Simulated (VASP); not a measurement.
# ZrSc (P-6m2) in VASP: a series of runs, part 2 of 2

VASP 6.6.1.

## (4) Relaxation of cell and atoms, PBEsol, target pressure 90 GPa, at which the enthalpy is minimised

This run uses another cell than the first one, of 14.48 Å³/atom.

Input file INCAR:

```
ALGO = Fast
EDIFF = 1E-6
EDIFFG = -0.008
ENCUT = 600
GGA = PS
IBRION = 2
ISIF = 3
ISMEAR = 0
LASPH = True
LCHARG = False
LREAL = False
LWAVE = False
NELM = 60
NSW = 70
PREC = Accurate
PSTRESS = 900.0
SIGMA = 0.1
```

Input file KPOINTS:

```
k-points
0
Gamma
  18 18 10
```

Input file POSCAR:

```
ZrSc
1.0
    2.7214463535      0.0000000000      0.0000000000
   -1.3607231767      2.3568416771      0.0000000000
    0.0000000000      0.0000000000      4.5142998115
Zr Sc
1 1
Direct
    0.6666666667      0.3333333333      0.0000000000
    0.0000000000      0.0000000000      0.5000000000
```

Potentials or basis: VASP PAW PBE potentials, release 64 (Zr_sv, Sc_sv).

Command:

```sh
cat potpaw_PBE.64/Zr_sv/POTCAR potpaw_PBE.64/Sc_sv/POTCAR > POTCAR
mpirun -np 1 vasp_std > vasp.out
```

OUTCAR:

```text
EDIFF = 1E-6
   EDIFFG = -0.008
   ENCUT = 600
   GGA = PS
   IBRION = 2
   ISIF = 3
   ISMEAR = 0
   LASPH = True
   LREAL = False
   NELM = 60
   NSW = 70
   PREC = Accurate
   PSTRESS = 900.0

 ion  position               nearest neighbor table
   1  0.667  0.333  0.000-   2 2.75   2 2.75   2 2.75   2 2.75   2 2.75   2 2.75
   2  0.000  0.000  0.500-   1 2.75   1 2.75   1 2.75   1 2.75   1 2.75   1 2.75

  LATTYP: Found a hexagonal cell.
 ALAT       =     2.7214463535
 C/A-ratio  =     1.6587869923

  Lattice vectors:

 A1 = (   2.7214463535,   0.0000000000,   0.0000000000)
 A2 = (  -1.3607231767,   2.3568416771,   0.0000000000)
 A3 = (   0.0000000000,   0.0000000000,   4.5142998115)

Analysis of symmetry for initial positions (statically):
=====================================================================
 Subroutine PRICEL returns:
 Original cell was already a primitive cell.

 Routine SETGRP: Setting up the symmetry group for a
 hexagonal supercell.

 Subroutine GETGRP returns: Found 12 space group operations
 (whereof 12 operations were pure point group operations)
 out of a pool of 24 trial point group operations.

The static configuration has the point symmetry D_3h.

Analysis of symmetry for dynamics (positions and initial velocities):
=====================================================================
 Subroutine PRICEL returns:
 Original cell was already a primitive cell.

 Routine SETGRP: Setting up the symmetry group for a
 hexagonal supercell.

 Subroutine GETGRP returns: Found 12 space group operations
 (whereof 12 operations were pure point group operations)
 out of a pool of 24 trial point group operations.
[... 200 lines left out ...]
  external PRESSURE =     846.4885575 kB  Pullay stress =     900.0000000 kB
[... 25 lines left out ...]
--------------------------------------- Ionic step        3  -------------------------------------------

 number of electron      22.9999997 magnetization

------------------------ aborting loop EDIFF was not reached (unconverged)  ----------------------------

  FORCE on cell =-STRESS in cart. coord.  units (eV):
  Direction    XX          YY          ZZ          XY          YZ          ZX
  --------------------------------------------------------------------------------------
  -------------------------------------------------------------------------------------
  Total       14.6775505     14.6775505     15.2150030      0.0000000     -0.0000000      0.0000000
  in kB      870.9079955    870.9079954    902.7983088      0.0000000     -0.0000000      0.0000000
  external PRESSURE =     -18.4619001 kB  Pullay stress =     900.0000000 kB
[... 21 lines left out ...]
  energy  without entropy=      -12.0552735127  energy(sigma->0) =      -12.06050900

  enthalpy is  TOTEN    =         3.1020981992 eV   P V=       15.1678426790

[... ionic steps 4 to 7 ...]

--------------------------------------- Ionic step        8  -------------------------------------------

 number of electron      22.9999998 magnetization

------------------------ aborting loop because EDIFF is reached ----------------------------------------
[... 71 lines left out ...]
--------------------------------------- Ionic step       10  -------------------------------------------

 number of electron      22.9999998 magnetization

 Free energy of the ion-electron system (eV)
  ---------------------------------------------------
  ext. energy  EPLUGINS =         0.00000000
  ---------------------------------------------------
  free energy    TOTEN  =       -11.97130308 eV

  energy without entropy =      -11.96116677  energy(sigma->0) =      -11.96623493

 E-fermi :  12.1364     XC(G=0): -13.4181

 val. band max:       12.1237903686   @ k =   0.3889   0.1667   0.3000
 cond. band min:      12.1446049957   @ k =   0.1667   0.0000   0.2000
 fundamental gap:      0.0208146271
 Fermi energy:        12.1364161786

 k-point     1 :       0.0000    0.0000    0.0000
  band No.  band energies     occupation
      1     -36.3012      2.00000
      2     -35.5277      2.00000
      3     -16.0962      2.00000
      4     -13.5012      2.00000
      5     -13.5012      2.00000
      6     -12.8263      2.00000
      7     -12.0314      2.00000
      8     -12.0314      2.00000
      9       6.9028      2.00000
     10       8.6563      2.00000
     11      13.2704      0.00000
     12      13.5729      0.00000
     13      13.5729      0.00000
     14      14.9166      0.00000
[... 401 lines left out ...]
      2     -35.1085      2.00000
      3     -15.8294      2.00000
      4     -15.2991      2.00000
      5     -14.6823      2.00000
      6     -14.1959      2.00000
      7     -13.3261      2.00000
      8     -13.1188      2.00000
      9       8.7217      2.00000
     10       8.8578      2.00000
     11      10.4308      2.00000
     12      13.1101      0.00000
     13      13.5431      0.00000
     14      14.0406      0.00000
     15      15.0207      0.00000

 [... further k-points ...]

------------------------ aborting loop because EDIFF is reached ----------------------------------------

  FORCE on cell =-STRESS in cart. coord.  units (eV):
  Direction    XX          YY          ZZ          XY          YZ          ZX
  --------------------------------------------------------------------------------------
  -------------------------------------------------------------------------------------
  Total       15.0661465     15.0661465     15.0692276      0.0000000      0.0000000      0.0000000
  in kB      899.8679340    899.8679339    900.0519600      0.0000001      0.0000000      0.0000000
  external PRESSURE =      -0.0707241 kB  Pullay stress =     900.0000000 kB
[... 21 lines left out ...]
  energy  without entropy=      -11.9611667718  energy(sigma->0) =      -11.96623493

  enthalpy is  TOTEN    =         3.0970545871 eV   P V=       15.0683576716

 reached required accuracy - stopping structural energy minimisation
```

OSZICAR:

```text
N       E                     dE             d eps       ncg     rms          rms(c)
DAV:   1     0.307637240571E+03    0.30764E+03   -0.13392E+04  6764   0.190E+03
DAV:   2     0.102193213695E+02   -0.29742E+03   -0.29468E+03  7478   0.549E+02
DAV:   3    -0.123693149013E+02   -0.22589E+02   -0.22318E+02 11620   0.142E+02
[... 240 lines left out ...]
RMM:   6    -0.119712950823E+02   -0.14457E-04   -0.65899E-05  9445   0.787E-02    0.531E-03
RMM:   7    -0.119712990403E+02   -0.39580E-05   -0.33435E-05  8761   0.540E-02    0.480E-03
RMM:   8    -0.119713008762E+02   -0.18359E-05   -0.17100E-05  6997   0.385E-02    0.704E-03
RMM:   9    -0.119713023956E+02   -0.15194E-05   -0.10592E-05  6380   0.361E-02    0.456E-03
RMM:  10    -0.119713030845E+02   -0.68889E-06   -0.69091E-06  5846   0.294E-02
  10 F= 0.30970546E+01 E0= 0.31021227E+01  d E =-.699034E-04
```

CONTCAR:

```text
ZrSc
   1.00000000000000
     2.6349029496845096    0.0000000000500822    0.0000000000000000
    -1.3174514747504724    2.2818928907257665   -0.0000000000000000
    -0.0000000000000000    0.0000000000000000    4.4614303189107414
  Zr              Sc
     1     1
Direct
     0.6666666667000030    0.3333333332999970    0.0000000000000000
     0.0000000000000000    0.0000000000000000    0.5000000000000000

  0.00000000E+00  0.00000000E+00  0.00000000E+00
  0.00000000E+00  0.00000000E+00  0.00000000E+00
```

Wall time 11 min (1 thread of Intel Xeon 6975P-C (Granite Rapids), shared host); peak memory 0.3 GiB.

What came out:

* Free energy: -11.9713 eV
* Relaxed volume: 13.41 Å³/atom
* Relaxed cell: a = 2.635 Å, b = 2.635 Å, c = 4.461 Å, α = 90.00°, β = 90.00°, γ = 120.00°
* Space group after relaxing (to 0.1 Å): P-6m2 (No. 187)
* Energy change on relaxing (the run minimises the enthalpy): +523.9 meV/atom
* Ionic steps: 10
* Pressure after relaxing: 90.0 GPa
* Band gap on the k mesh: zero (an odd number of electrons rules out a gap without spin polarisation)

The path:
```
step  energy change (eV)  largest force (eV/Å)  pressure (GPa)  volume (Å³)
   1              0.0000                0.0000           68.94        28.95
   2              5.1305                0.0000          174.65        21.69
   3              0.9533                0.0000           88.15        27.00
   4              1.0391                0.0000           89.88        26.85
   5              1.0622                0.0000           90.37        26.81
   6              1.0680                0.0000           90.42        26.79
   7              1.0726                0.0000           90.49        26.78
   8              1.0731                0.0000           90.50        26.78
   9              0.9861                0.0000           88.73        26.94
  10              1.0477                0.0000           89.99        26.82
```

Final structure:
```cif
data_structure
_symmetry_space_group_name_H-M 'P 1'
_symmetry_Int_Tables_number 1
_cell_length_a 2.6349
_cell_length_b 2.6349
_cell_length_c 4.4614
_cell_angle_alpha 90.000
_cell_angle_beta 90.000
_cell_angle_gamma 120.000
_cell_volume 26.82
loop_
_atom_site_label
_atom_site_type_symbol
_atom_site_fract_x
_atom_site_fract_y
_atom_site_fract_z
_atom_site_occupancy
Zr1 Zr 0.66667 0.33333 0.00000 1
Sc1 Sc 0.00000 0.00000 0.50000 1
```

Caveat: the cell is relaxed towards a set pressure, so the run minimises the enthalpy, not the energy; the PAW data sets were made with another functional, which shifts forces and pressure a little.

## (5) The runs side by side

| cell | k mesh | gap on the mesh (eV) | pressure (GPa) |
| --- | --- | --- | --- |
| relaxed to 1 GPa from a = 3.213, b = 3.213, c = 5.059 Å, angles 90.0, 90.0, 120.0°, 2 atoms | 15 × 15 × 8 | none | 1.1 |
| relaxed to -1 GPa from a = 3.234, b = 3.234, c = 5.092 Å, angles 90.0, 90.0, 120.0°, 2 atoms | 15 × 15 × 8 | none | -1.0 |
| relaxed to 90 GPa from a = 2.721, b = 2.721, c = 4.514 Å, angles 90.0, 90.0, 120.0°, 2 atoms | 18 × 18 × 10 | none | 90.0 |

Alike in all rows: task relaxation of cell and atoms; level PBEsol; potentials or basis VASP PAW PBE potentials, release 64 (Zr_sv, Sc_sv); no spin polarisation; cutoff (eV) 600; smearing gaussian 0.1 eV.

Caveats: the cell is relaxed towards a set pressure, so the run minimises the enthalpy, not the energy; the PAW data sets were made with another functional, which shifts forces and pressure a little.

Total energies depend on the potentials used, so only differences within one code and one set of settings carry meaning.
